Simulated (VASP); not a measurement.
ScPd3: single point with PBE

The system is ScPd3.

```
CELL_PARAMETERS angstrom
3.96716 0.00000 0.00000
0.00000 3.96716 0.00000
0.00000 0.00000 3.96716
ATOMIC_POSITIONS crystal
Sc 0.00000 0.00000 0.00000
Pd 0.00000 0.50000 0.50000
Pd 0.50000 0.00000 0.50000
Pd 0.50000 0.50000 0.00000
```

```
Program             : VASP 6.6.1
Task                : single point
Functional          : PBE
Potentials or basis : VASP PAW PBE potentials, release 64 (Sc_sv, Pd)
Cutoff              : 520 eV
k mesh              : 10 × 10 × 10
Occupations         : gaussian, width 0.1 eV
Spin                : no spin polarisation
```

```yaml
Pressure: 4.8 GPa
Band_gap_on_the_k_mesh: none (metal or under the smearing width)
```

Levels at points of the mesh, in eV from the Fermi level:
```tsv
k point	band 17	band 18	band 19	band 20	band 21	band 22	band 23	band 24
(0.00, 0.00, 0.00)	-0.36	0.09	0.09	0.09	2.94	2.94	3.32	3.32
(0.50, 0.00, 0.00)	-1.69	-1.57	-1.56	-0.82	0.09	1.73	1.73	2.32
(0.50, 0.50, 0.00)	-1.93	-1.93	-1.53	-1.36	-0.76	2.08	2.08	2.19
(0.50, 0.50, 0.50)	-0.25	-0.25	-0.25	0.89	1.07	1.07	1.07	2.48
```

Wall time 84 s on 1 thread of Intel(R) Xeon(R) Platinum 8259CL CPU @ 2.50GHz (Skylake/Cascade Lake), on a shared host, peak memory 0.23 GiB.
